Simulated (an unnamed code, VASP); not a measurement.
# BaTe: VASP beside the unnamed code, part 2 of 2

Wanted: the spread between two codes on one cell, functional and k mesh. The cell is taken from a series of VASP runs on this material, whose earlier steps may have relaxed, scaled or displaced it; both programs get it as it stands.

VASP 6.6.1 and the unnamed code.

So far: Starting point; the unnamed code: band structure, HSE06.

## 3. VASP: band structure, HSE06

Level of this step: HSE06; plane waves and PAW (Ba_sv, Te) (VASP).

The same cell, functional, mesh and smearing now go to VASP, with its own data sets and cutoff.

Lines of VASP's logs that name or quote its potential files are left out.

The run reads the wave functions of an earlier VASP run, which isn't shown here.

INCAR

```
SYSTEM = BaTe
PREC = Accurate
ENCUT = 350
EDIFF = 1E-06
NELM = 100
ISMEAR = 0
SIGMA = 0.03
LREAL = .FALSE.
ALGO = Normal
LHFCALC = .TRUE.
AEXX = 0.25
GGA = PE
HFSCREEN = 0.2
LASPH = .TRUE.
NBANDS = 14
PRECFOCK = Fast
LORBIT = 11
LWAVE = .FALSE.
LCHARG = .FALSE.
KPAR = 4
```

POSCAR

```
BaTe
1.0
    0.0000000000      3.4930000000      3.4930000000
    3.4930000000      0.0000000000      3.4930000000
    3.4930000000      3.4930000000      0.0000000000
Ba Te
1 1
Direct
    0.0000000000      0.0000000000      0.0000000000
    0.5000000000      0.5000000000      0.5000000000
```

KPOINTS

```
Automatic mesh
0
Gamma
4 4 4
0 0 0
```

KPOINTS_OPT

```
Line mode
10
Line-mode
Reciprocal
  0.00000000   0.00000000   0.00000000 GAMMA
  0.50000000   0.00000000   0.50000000 X

  0.50000000   0.00000000   0.50000000 X
  0.50000000   0.25000000   0.75000000 W

  0.50000000   0.25000000   0.75000000 W
  0.37500000   0.37500000   0.75000000 K

  0.37500000   0.37500000   0.75000000 K
  0.00000000   0.00000000   0.00000000 GAMMA

  0.00000000   0.00000000   0.00000000 GAMMA
  0.50000000   0.50000000   0.50000000 L

  0.50000000   0.50000000   0.50000000 L
  0.62500000   0.25000000   0.62500000 U

  0.62500000   0.25000000   0.62500000 U
  0.50000000   0.25000000   0.75000000 W

  0.50000000   0.25000000   0.75000000 W
  0.50000000   0.50000000   0.50000000 L

  0.50000000   0.50000000   0.50000000 L
  0.37500000   0.37500000   0.75000000 K

  0.62500000   0.25000000   0.62500000 U
  0.50000000   0.00000000   0.50000000 X
```

The projector-augmented-wave data sets are Ba_sv and Te (PBE family, release 64).

Command:

```bash
$ mpirun -np 4 vasp_std
```

Numbers of over 12 decimals in the logs are rounded to 6 here.

Log:

```text
[banner, memory and clock lines left out]
running    4 mpi-ranks, on    1 nodes
 distrk:  each k-point on    1 cores,    4 groups
 distr:  one band on    1 cores,    1 groups

 POSCAR found type information on POSCAR BaTe
 POSCAR found :  2 types and       2 ions
 LDA part: xc-table for (Slater+PW92), standard interpolation
 found WAVECAR, reading the header
 POSCAR, INCAR and KPOINTS ok, starting setup
 FFT: planning ... GRIDC
 FFT: planning ... GRID_SOFT
 FFT: planning ... GRID
 reading WAVECAR
 the WAVECAR file was read successfully
 initial charge from wavefunction
 entering main loop
       N       E                     dE             d eps       ncg     rms          rms(c)
DAV:   1    -0.980176981878E+01   -0.98018E+01   -0.12573E+00   230   0.695E+00    0.100E+01
DAV:   2    -0.981270146065E+01   -0.10932E-01   -0.35280E-02   280   0.119E+00    0.657E+00
DAV:   3    -0.981129773742E+01    0.14037E-02   -0.14465E-03   278   0.249E-01    0.399E+00
DAV:   4    -0.981094223345E+01    0.35550E-03   -0.60069E-04   266   0.139E-01    0.242E+00
DAV:   5    -0.981087673049E+01    0.65503E-04   -0.14379E-04   288   0.698E-02    0.145E+00
DAV:   6    -0.981086222411E+01    0.14506E-04   -0.24599E-05   306   0.311E-02    0.860E-01
DAV:   7    -0.981085971907E+01    0.25050E-05   -0.59400E-06   274   0.183E-02    0.507E-01
DAV:   8    -0.981086137933E+01   -0.16603E-05   -0.24558E-06   254   0.119E-02    0.299E-01
DAV:   9    -0.981086266724E+01   -0.12879E-05   -0.11081E-06   178   0.805E-03    0.176E-01
DAV:  10    -0.981086386317E+01   -0.11959E-05   -0.65312E-07   148   0.613E-03    0.102E-01
DAV:  11    -0.981086464472E+01   -0.78154E-06   -0.22694E-07   136   0.376E-03
   1 F= -.98108646E+01 E0= -.98108646E+01  d E =-.640847E-11
 Start KPOINTS_OPT (optional k-point list driver)
k-point batch [1-8\100]
       N       E                     dE             ncg
DAV:   1    -0.361945764060E+03   -0.16923E+04      224
DAV:   2    -0.981515492371E+03   -0.61957E+03      290
DAV:   3    -0.104713834202E+04   -0.65623E+02      290
DAV:   4    -0.104849133850E+04   -0.13530E+01      290
DAV:   5    -0.104851635976E+04   -0.25021E-01      316
DAV:   6    -0.104851683075E+04   -0.47099E-03      312
DAV:   7    -0.104851683559E+04   -0.48388E-05      212
DAV:   8    -0.104851683567E+04   -0.80666E-07      160
[...]
k-point batch [97-100\100]
       N       E                     dE             ncg
DAV:   1     0.116832624942E+04   -0.17720E+04      112
DAV:   2     0.894094244672E+03   -0.27423E+03      136
DAV:   3     0.869984013169E+03   -0.24110E+02      156
DAV:   4     0.869386016673E+03   -0.59800E+00      150
DAV:   5     0.869369885519E+03   -0.16131E-01      158
DAV:   6     0.869369570045E+03   -0.31547E-03      144
DAV:   7     0.869369560519E+03   -0.95262E-05      128
DAV:   8     0.869369560109E+03   -0.41001E-06      112
```

Parts of OUTCAR (step 3):

```text
ion  position               nearest neighbor table
   1  0.000  0.000  0.000-   2 3.49   2 3.49   2 3.49   2 3.49   2 3.49   2 3.49
   2  0.500  0.500  0.500-   1 3.49   1 3.49   1 3.49   1 3.49   1 3.49   1 3.49

  LATTYP: Found a face centered cubic cell.
 ALAT       =     6.9860000000

 Subroutine GETGRP returns: Found 48 space group operations
 (whereof 48 operations were pure point group operations)

The static configuration has the point symmetry O_h .

 Found      8 irreducible k-points:

   k-points           NKPTS =      8   k-points in BZ     NKDIM =     64   number of bands    NBANDS=     14

   dimension x,y,z NGX =    30 NGY =   30 NGZ =   30
   dimension x,y,z NGXF=    60 NGYF=   60 NGZF=   60

   ENCUT  =  350.0 eV  25.72 Ry    5.07 a.u.   7.54  7.54  7.54*2*pi/ulx,y,z

   NELECT =      16.0000    total number of electrons

 k-points in reciprocal lattice and weights: Automatic mesh
   0.00000000  0.00000000  0.00000000       0.016
   0.25000000  0.00000000  0.00000000       0.125
   0.50000000  0.00000000  0.00000000       0.062
   0.25000000  0.25000000  0.00000000       0.094
   0.50000000  0.25000000  0.00000000       0.375
  -0.25000000  0.25000000  0.00000000       0.188
   0.50000000  0.50000000  0.00000000       0.047
  -0.25000000  0.50000000  0.25000000       0.094

  exchange ACFDT corr.  =         0.00000000  see jH, gK, PRB 81, 115126

 average (electrostatic) potential at core
       1 -33.4038       2 -86.3776

 E-fermi :   1.9204

 k-point     1 :       0.0000    0.0000    0.0000
  band No.  band energies     occupation
    ...
      4     -11.2194      2.00000
      5      -8.6233      2.00000
      6       1.7909      2.00000
      7       1.7909      2.00000
      8       1.7909      2.00000
      9       5.4853      0.00000
     10       5.5777      0.00000
     11       5.5777      0.00000
     12       5.5777      0.00000
     13       6.2099      0.00000
    ...

 k-point     2 :       0.2500    0.0000    0.0000
  band No.  band energies     occupation
    ...
      4     -11.2235      2.00000
      5      -8.1648      2.00000
      6       0.3388      2.00000
      7       1.0854      2.00000
      8       1.0854      2.00000
      9       5.7300      0.00000
     10       6.3532      0.00000
     11       6.3532      0.00000
     12       7.5081      0.00000
     13       7.8418      0.00000
    ...

 k-point     3 :       0.5000    0.0000    0.0000
  band No.  band energies     occupation
    ...
      4     -11.2274      2.00000
      5      -7.7374      2.00000
      6      -0.6397      2.00000
      7       0.5831      2.00000
      8       0.5831      2.00000
      9       6.7356      0.00000
     10       7.5794      0.00000
     11       7.7614      0.00000
     12       7.7614      0.00000
     13       9.6666      0.00000
    ...

  energy-cutoff  :      350.00
  volume of cell :       85.24
      direct lattice vectors                 reciprocal lattice vectors
     0.000000000  3.493000000  3.493000000    -0.143143430  0.143143430  0.143143430
     3.493000000  0.000000000  3.493000000     0.143143430 -0.143143430  0.143143430
     3.493000000  3.493000000  0.000000000     0.143143430  0.143143430 -0.143143430

 POSITION                                       TOTAL-FORCE (eV/Angst)
 -----------------------------------------------------------------------------------
      0.00000      0.00000      0.00000        -0.000000      0.000000      0.000000
      3.49300      3.49300      3.49300         0.000000     -0.000000     -0.000000
 -----------------------------------------------------------------------------------
    total drift:                               -0.000000     -0.000001     -0.000001

  FREE ENERGIE OF THE ION-ELECTRON SYSTEM (eV)
  ---------------------------------------------------
  free  energy   TOTEN  =        -9.8108646447 eV

  energy  without entropy=       -9.8108646447  energy(sigma->0) =       -9.81086464

 total charge
# of ion       s       p       d       tot
------------------------------------------
    1        2.006   5.616   0.239   7.862
    2        1.303   2.300   0.003   3.605
--------------------------------------------------
tot          3.309   7.916   0.242  11.467

[... 3 further parts left out ...]
```

The k-mesh is coarse for exact exchange; levels may shift by about 0.1 eV on a finer one. Harder data sets than Ba_sv exist (the GW ones), and pressures, volumes and forces can shift noticeably with them.

## 4. Differences

Known differences besides the potentials themselves: exact exchange at q = 0 is treated differently, which shows on coarse meshes; VASP keeps PBE cores, the unnamed code makes them for the functional; the data sets hold 26 valence electrons in the unnamed code (default PAW (the set named soft_2) files) and 16 in VASP; the cutoff is 420 eV in the unnamed code and 350 eV in VASP; VASP takes a coarser grid for exact exchange (PRECFOCK = Fast). Total energies have different zeros and are not compared.

The two programs side by side:

| quantity | unnamed code | VASP | difference |
| --- | --- | --- | --- |
| gap over the path points (eV) | 2.294 | 2.239 | +0.055 |

Levels at points of the path, from each program's valence-band top (eV; 3 filled, then empty):

```csv
k (reciprocal lattice),unnamed code,VASP
0.000 0.000 0.000,0.00 0.00 0.00 3.83 3.85 3.85,0.00 0.00 0.00 3.69 3.79 3.79
0.500 0.000 0.500,-1.22 -0.41 -0.41 2.29 5.46 5.64,-1.27 -0.43 -0.43 2.24 5.40 5.55
0.500 0.222 0.722,-1.31 -1.04 -0.92 4.03 4.76 5.81,-1.36 -1.09 -0.97 4.02 4.76 5.76
0.403 0.347 0.750,-1.32 -1.11 -0.81 3.45 5.74 6.21,-1.37 -1.17 -0.85 3.42 5.75 6.16
0.125 0.125 0.250,-1.11 -0.59 -0.27 3.92 4.16 4.46,-1.15 -0.63 -0.29 3.90 4.12 4.37
0.278 0.278 0.278,-1.59 -0.76 -0.76 4.04 4.76 4.76,-1.64 -0.80 -0.80 4.02 4.73 4.73
0.556 0.389 0.556,-2.09 -1.10 -1.07 4.56 5.40 5.96,-2.14 -1.16 -1.12 4.55 5.39 5.92
0.583 0.250 0.667,-1.32 -1.11 -0.82 3.52 5.55 6.15,-1.37 -1.16 -0.87 3.50 5.56 6.10
0.500 0.306 0.694,-1.50 -1.00 -0.97 4.42 4.48 6.10,-1.55 -1.05 -1.02 4.41 4.47 6.06
0.486 0.486 0.528,-2.35 -1.15 -1.15 4.90 5.79 6.02,-2.41 -1.20 -1.20 4.92 5.74 5.96
```

Among the levels compared at these points, filled levels agree within 58 meV and empty ones within 131 meV.

## 5. Outcome

| Item | Value |
| --- | --- |
| difference in gap over the path points (band structure, HSE06) | 0.055 eV |

What this shows: The difference in gap over the path points is 0.055 eV (band structure, HSE06), within the 0.08 eV picked in this series as the mark of a large difference. How closely two codes agree says nothing of how well the functional describes the real material.

[Lines on the potential files, build, host, timing and source positions are cut from VASP's logs without a mark.]

[Logs are printed without paths, hosts, clocks, repeated set-up lines and the standing remarks that a program may print on its own settings, such as how far it seeks lower states.]

[Hosts, paths, dates, database ids (printed as entryN), source tags and the programs' standing remarks are cut or masked in the printed files.]
